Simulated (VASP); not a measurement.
# SrSiNi (P-6m2) in VASP: settings compared

Aim: see how the results for SrSiNi move with the level of theory and the settings. Levels: BLYP, PBEsol, LDA. Tasks: single point.

Everything below comes from runs of VASP 6.6.1. Logs are shortened: lines on timing, memory, paths and dates and some standing lists are left out, and cuts for length are marked.

**1. The cell of the first run**

It takes space group P-6m2 (No. 187, hexagonal). Conventional cell: a = 3.985 Å, b = 3.985 Å, c = 4.756 Å, α = 90.00°, β = 90.00°, γ = 120.00°. Sr (site symmetry -6m2) has 6 Si at 3.31 Å and 6 Ni at 3.31 Å and 6 Sr at 3.99 Å within 4.4 Å. Within 3.0 Å of Si (site symmetry -6m2) lie 3 Ni at 2.30 Å. Ni (site symmetry -6m2) has 3 Si at 2.30 Å within 3.0 Å.

**2. Single point, BLYP, collinear spin, ferromagnetic start**

File INCAR:

```
SYSTEM = SrSiNi
PREC = Accurate ; ENCUT = 520
EDIFF = 1E-6 ; ISMEAR = -1
SIGMA = 0.1 ; LREAL = .FALSE.
LASPH = .TRUE. ; NELM = 150
ALGO = Normal ; ISIF = 2
LWAVE = .FALSE. ; LCHARG = .FALSE.
ISPIN = 2 ; MAGMOM = 0 0 1.5
LORBIT = 11 ; LMAXMIX = 4
GGA = B5 ; ALDAX = 1.0
AGGAX = 1.0 ; AGGAC = 1.0
ALDAC = 0.0 ; NBANDS = 23
```

File KPOINTS:

```
Automatic mesh
0
G
  9 9 7
  0 0 0
```

File POSCAR:

```
SrSiNi
1.0
    3.9850150600      0.0000000000      0.0000000000
   -1.9925075300      3.4511242700      0.0000000000
    0.0000000000      0.0000000000      4.7559830000
Sr Si Ni
1 1 1
Direct
    0.0000000000      0.0000000000      0.0000000000
    0.3333333307      0.6666666715      0.5000000000
    0.6666666707      0.3333333314      0.5000000000
```

Potentials or basis: VASP PAW PBE potentials, release 64 (Sr_sv, Si, Ni).

On the command line:

```sh
$ cat potpaw_PBE.64/Sr_sv/POTCAR potpaw_PBE.64/Si/POTCAR potpaw_PBE.64/Ni/POTCAR > POTCAR
$ mpirun -np 1 vasp_std > vasp.out
```

OUTCAR:

```text
SYSTEM = SrSiNi
   PREC = Accurate
   ENCUT = 520
   EDIFF = 1E-6
   ISMEAR = -1
   LREAL = .FALSE.
   LASPH = .TRUE.
   NELM = 150
   ISIF = 2
   ISPIN = 2
   LORBIT = 11
   GGA = B5

 ion  position               nearest neighbor table
   1  0.000  0.000  0.000-   2 3.31   2 3.31   3 3.31   3 3.31   3 3.31   3 3.31   2 3.31   2 3.31
                             2 3.31   2 3.31   3 3.31   3 3.31
   2  0.333  0.667  0.500-   3 2.30   3 2.30   3 2.30   1 3.31   1 3.31   1 3.31   1 3.31   1 3.31
                             1 3.31
   3  0.667  0.333  0.500-   2 2.30   2 2.30   2 2.30   1 3.31   1 3.31   1 3.31   1 3.31   1 3.31
                             1 3.31

  LATTYP: Found a hexagonal cell.
 ALAT       =     3.9850150600
 C/A-ratio  =     1.1934667569

  Lattice vectors:

 A1 = (   3.9850150600,   0.0000000000,   0.0000000000)
 A2 = (  -1.9925075300,   3.4511242700,   0.0000000000)
 A3 = (   0.0000000000,   0.0000000000,   4.7559830000)

Analysis of symmetry for initial positions (statically):
=====================================================================
 Subroutine PRICEL returns:
 Original cell was already a primitive cell.

 Routine SETGRP: Setting up the symmetry group for a
 hexagonal supercell.

 Subroutine GETGRP returns: Found 12 space group operations
 (whereof 12 operations were pure point group operations)
 out of a pool of 24 trial point group operations.

The static configuration has the point symmetry D_3h.

Analysis of symmetry for dynamics (positions and initial velocities):
=====================================================================
 Subroutine PRICEL returns:
 Original cell was already a primitive cell.

 Routine SETGRP: Setting up the symmetry group for a
 hexagonal supercell.

 Subroutine GETGRP returns: Found 12 space group operations
 (whereof 12 operations were pure point group operations)
 out of a pool of 24 trial point group operations.

The dynamic configuration has the point symmetry D_3h.

Analysis of structural, dynamic, and magnetic symmetry:
=====================================================================
 Subroutine PRICEL returns:
 Original cell was already a primitive cell.

 Routine SETGRP: Setting up the symmetry group for a
 hexagonal supercell.

 Subroutine GETGRP returns: Found 12 space group operations
 (whereof 12 operations were pure point group operations)
 out of a pool of 24 trial point group operations.

The overall configuration has the point symmetry D_3h.

 Subroutine INISYM returns: Found 12 space group operations
 (whereof 12 operations are pure point group operations),
 and found     1 'primitive' translations

----------------------------------------------------------------------------------------

                                     Primitive cell

  volume of cell :      65.4080

  direct lattice vectors                    reciprocal lattice vectors
     3.985015060  0.000000000  0.000000000     0.250940081  0.144880323  0.000000000
    -1.992507530  3.451124270  0.000000000     0.000000000  0.289760647  0.000000000
     0.000000000  0.000000000  4.755983000     0.000000000  0.000000000  0.210261475

  length of vectors
     3.985015060  3.985015054  4.755983000     0.289760646  0.289760647  0.210261475

  position of ions in fractional coordinates (direct lattice)
     0.000000000  0.000000000  0.000000000
     0.333333331  0.666666672  0.500000000
     0.666666671  0.333333331  0.500000000

  ion indices of the primitive-cell ions
   primitive index   ion index
                 1           1
                 2           2
                 3           3

----------------------------------------------------------------------------------------

 KPOINTS: Automatic mesh

Automatic generation of k-mesh.
 Grid dimensions read from file:
 generate k-points for:    9    9    7

 Generating k-lattice:

  Cartesian coordinates                     Fractional coordinates (reciprocal lattice)
     0.027882231  0.016097814  0.000000000     0.111111111  0.000000000  0.000000000
     0.000000000  0.032195627  0.000000000     0.000000000  0.111111111  0.000000000
     0.000000000  0.000000000  0.030037354     0.000000000  0.000000000  0.142857143

  Length of vectors
     0.032195627  0.032195627  0.030037354

  Shift w.r.t. Gamma in fractional coordinates (k-lattice)
     0.000000000  0.000000000  0.000000000

 Subroutine IBZKPT returns following result:
 ===========================================

 Found     48 irreducible k-points:

 Following reciprocal coordinates:
            Coordinates               Weight
  0.000000  0.000000  0.000000      1.000000
  0.111111  0.000000  0.000000      6.000000
  0.222222 -0.000000  0.000000      6.000000
  0.333333  0.000000  0.000000      6.000000
  0.444444 -0.000000  0.000000      6.000000
  0.111111  0.111111  0.000000      6.000000
[... 16 lines left out ...]
  0.333333  0.222222  0.142857     24.000000
  0.333333  0.333333  0.142857      4.000000
 [... further k-points ...]
   k-points           NKPTS =     48   k-points in BZ     NKDIM =     48   number of bands    NBANDS=     23
   number of dos      NEDOS =    301   number of ions     NIONS =      3
   total plane-waves  NPLWV =  32400
   dimension x,y,z NGX =    30 NGY =   30 NGZ =   36
   dimension x,y,z NGXF=    60 NGYF=   60 NGZF=   72
   ions per type =               1   1   1
   NGX,Y,Z   is equivalent  to a cutoff of  12.52, 12.52, 12.58 a.u.
   NGXF,Y,Z  is equivalent  to a cutoff of  25.03, 25.03, 25.17 a.u.
 SYSTEM =  SrSiNi
   PREC   = accura    normal or accurate (medium, high low for compatibility)
   ISTART =      0    job   : 0-new  1-cont  2-samecut
   ICHARG =      2    charge: 1-file 2-atom 10-const
   ISPIN  =      2    spin polarized calculation?
   LNONCOLLINEAR =      F non collinear calculations
   LSORBIT =      F    spin-orbit coupling
   LASPH  =      T    aspherical Exc in radial PAW
   ENCUT  =  520.0 eV  38.22 Ry    6.18 a.u.   7.41  7.41  8.84*2*pi/ulx,y,z
   NELM   =    150;   NELMIN=  2; NELMDL= -5     # of ELM steps
   EDIFF  = 0.1E-05   stopping-criterion for ELM
   LREAL  =      F    real-space projection
   EDIFFG = 0.1E-04   stopping-criterion for IOM
   NSW    =      0    number of steps for IOM
   IBRION =     -1    ionic relax: 0-MD 1-quasi-New 2-CG
   NFREE  =      0    steps in history (QN), initial steepest desc. (CG)
   ISIF   =      2    stress and relaxation
   ISYM   =      2    0-nonsym 1-usesym 2-fastsym
   POTIM  = 0.5000    time-step for ionic-motion
   TEBEG  =    0.0;   TEEND  =   0.0 temperature during run
   PSTRESS=    0.0 pullay stress
   NELECT =      24.0000    total number of electrons
   NUPDOWN=      -1.0000    fix difference up-down
   EMIN   =  10.00;   EMAX   =-10.00  energy-range for DOS
   EFERMI =   0.00;   METHOD = LEGACY
   ISMEAR =    -1;   SIGMA  =   0.10  broadening in eV -4-tet -1-fermi 0-gaus
   EFERMI_NEDOS =   21; number of points for ismear=-14 and -15
   IALGO  =     38    algorithm
   IMIX   =      4    mixing-type and parameters
     AMIX     =   0.40;   BMIX     =  1.00
     AMIX_MAG =   1.60;   BMIX_MAG =  1.00
  volume/ion in A,a.u.               =      21.80       147.13
  Fermi-wavevector in a.u.,A,eV,Ry     =   1.172020  2.214796 18.689377  1.373630
  Thomas-Fermi vector in A             =   2.308455
   LORBIT       =     11    0 simple, 1 ext, 2 COOP (PROOUT), +10 PAW based schemes
   GGA     = B5    functional components
   LHFCALC =     F    Hartree Fock is set to
   AEXX    =    0.0000 exact exchange contribution
   IVDW    =     0    specifies the selected vdW correction
   LEPSILON=     F    determine dielectric tensor
   LRPA    =     F    only Hartree local field effects (RPA)
 spin polarized calculation
  energy-cutoff  :      520.00
  volume of cell :       65.41
 maximum number of plane-waves:      1811
 NGX is ok and might be reduce to    30
   NGX = 15   NGY = 15   NGZ = 17

 number of electron      23.9999994 magnetization       0.0006068

 number of electron      23.9999994 magnetization      -0.0010011

 Free energy of the ion-electron system (eV)
  ---------------------------------------------------
  ext. energy  EPLUGINS =         0.00000000
  ---------------------------------------------------
  free energy    TOTEN  =       -11.74633267 eV

  energy without entropy =      -11.65932025  energy(sigma->0) =      -11.70282646

 E-fermi :   5.1707     XC(G=0):  -9.2586

 val. band max:        5.1669418944   @ k =   0.4444  -0.0000   0.0000
 cond. band min:       5.1728218496   @ k =   0.3333   0.1111   0.0000
 fundamental gap:      0.0058799552
 Fermi energy:         5.1707070471

 spin component 1

 k-point     1 :       0.0000    0.0000    0.0000
  band No.  band energies     occupation
      1     -30.0775      1.00000
      2     -12.1066      1.00000
      3     -12.0777      1.00000
      4     -12.0777      1.00000
      5      -3.6442      1.00000
      6       2.3991      1.00000
[... 613 lines left out ...]
     22      14.8449      0.00000
     23      15.0547      0.00000

 [... further k-points ...]

 spin component 2

 k-point     1 :       0.0000    0.0000    0.0000
  band No.  band energies     occupation
      1     -30.0776      1.00000
      2     -12.1066      1.00000
      3     -12.0777      1.00000
      4     -12.0777      1.00000
      5      -3.6444      1.00000
      6       2.3987      1.00000
[... 613 lines left out ...]
     22      14.8448      0.00000
     23      15.0546      0.00000

 [... further k-points ...]

------------------------ aborting loop because EDIFF is reached ----------------------------------------

  FORCE on cell =-STRESS in cart. coord.  units (eV):
  Direction    XX          YY          ZZ          XY          YZ          ZX
  --------------------------------------------------------------------------------------
  -------------------------------------------------------------------------------------
  Total        1.5044551      1.5044551      0.8846192      0.0000000      0.0000000      0.0000000
  in kB       36.8518216     36.8518215     21.6688608      0.0000000      0.0000000      0.0000000
  external PRESSURE =      31.7908346 kB  Pullay stress =       0.0000000 kB

 VOLUME and BASIS-vectors are now :
 -----------------------------------------------------------------------------
  energy-cutoff  :      520.00
  volume of cell :       65.41
      direct lattice vectors                 reciprocal lattice vectors
     3.985015060  0.000000000  0.000000000     0.250940081  0.144880323  0.000000000
    -1.992507530  3.451124270  0.000000000     0.000000000  0.289760647  0.000000000
     0.000000000  0.000000000  4.755983000     0.000000000  0.000000000  0.210261475

 POSITION                                       TOTAL-FORCE (eV/Angst)
 -----------------------------------------------------------------------------------
      0.00000      0.00000      0.00000         0.000000     -0.000000      0.000000
     -0.00000      2.30075      2.37799        -0.000000      0.000000      0.000000
      1.99251      1.15037      2.37799         0.000000      0.000000      0.000000
 -----------------------------------------------------------------------------------
    total drift:                               -0.000001      0.000000     -0.000000

  FREE ENERGIE OF THE ION-ELECTRON SYSTEM (eV)
  ---------------------------------------------------
  free  energy   TOTEN  =       -11.7463326695 eV

  energy  without entropy=      -11.6593202502  energy(sigma->0) =      -11.70282646

 total charge

# of ion       s       p       d       tot
------------------------------------------
    1        2.027   5.792   0.226   8.045
    2        0.794   0.878   0.000   1.672
    3        0.543   0.402   8.428   9.373
--------------------------------------------------
tot          3.363   7.073   8.655  19.091

 magnetization (x)

# of ion       s       p       d       tot
------------------------------------------
    1        0.000  -0.000  -0.000  -0.000
    2       -0.000  -0.000   0.000  -0.000
    3       -0.000  -0.000  -0.000  -0.000
--------------------------------------------------
tot         -0.000  -0.000  -0.000  -0.000
```

It took 4.1 min on 1 thread of Intel Xeon Platinum 8259CL at 2.50GHz (Skylake/Cascade Lake), shared host; peak memory 0.28 GiB.

What came out:

* Free energy: -11.7463 eV
* Pressure: 3.2 GPa
* Band gap on the k mesh: zero (filled and empty bands overlap)
* Net moment: 0.00 μB per cell
* Valence electrons inside the program's atomic spheres: Sr 8.04; Si 1.67; Ni 9.37

Caveat: the cell stands under pressure; the PAW data sets were made with another functional, which shifts forces and pressure a little.

**3. Single point, PBEsol, collinear spin, ferromagnetic start**

File INCAR:

```
ALGO = Normal
EDIFF = 1E-6
ENCUT = 520
GGA = PS
ISIF = 2
ISMEAR = -1
ISPIN = 2
LASPH = True
LCHARG = False
LMAXMIX = 4
LORBIT = 11
LREAL = False
LWAVE = False
MAGMOM = 0 0 1.5
NBANDS = 23
NELM = 150
PREC = Accurate
SIGMA = 0.1
```

File KPOINTS:

```
k-points
0
Gamma
  9 9 7
```

POSCAR is that of step 2.

Potentials or basis: VASP PAW PBE potentials, release 64 (Sr_sv, Si, Ni).

On the command line:

```sh
$ cat potpaw_PBE.64/Sr_sv/POTCAR potpaw_PBE.64/Si/POTCAR potpaw_PBE.64/Ni/POTCAR > POTCAR
$ mpirun -np 1 vasp_std > vasp.out
```

Wall time 3.7 min (1 thread of Intel Xeon Platinum 8259CL at 2.50GHz (Skylake/Cascade Lake), shared host); peak memory 0.28 GiB.

Results (log left out):

```yaml
Free_energy: -15.0184 eV
Pressure: -2.4 GPa
Band_gap_on_the_k_mesh: zero (filled and empty bands overlap)
Net_moment: 0.00 μB per cell
Valence_electrons_inside_the_program's_atomic_spheres: Sr 7.99; Si 1.64; Ni 9.33
```

Levels at points of the mesh, in eV from the Fermi level:
Spin up:
```csv
k point,band 8,band 9,band 10,band 11,band 12,band 13,band 14,band 15,band 16,band 17
"(0.00, 0.00, 0.00)",-2.12,-1.47,-1.47,-0.80,1.07,1.86,1.86,4.06,5.24,5.24
```
Spin down:
| k point | band 10 | band 11 | band 12 | band 13 | band 14 | band 15 |
| --- | --- | --- | --- | --- | --- | --- |
| (0.00, 0.00, 0.00) | -1.47 | -0.80 | 1.07 | 1.86 | 1.86 | 4.06 |

Caveat: the PAW data sets were made with another functional, which shifts forces and pressure a little.

[end of part 1 of 2]
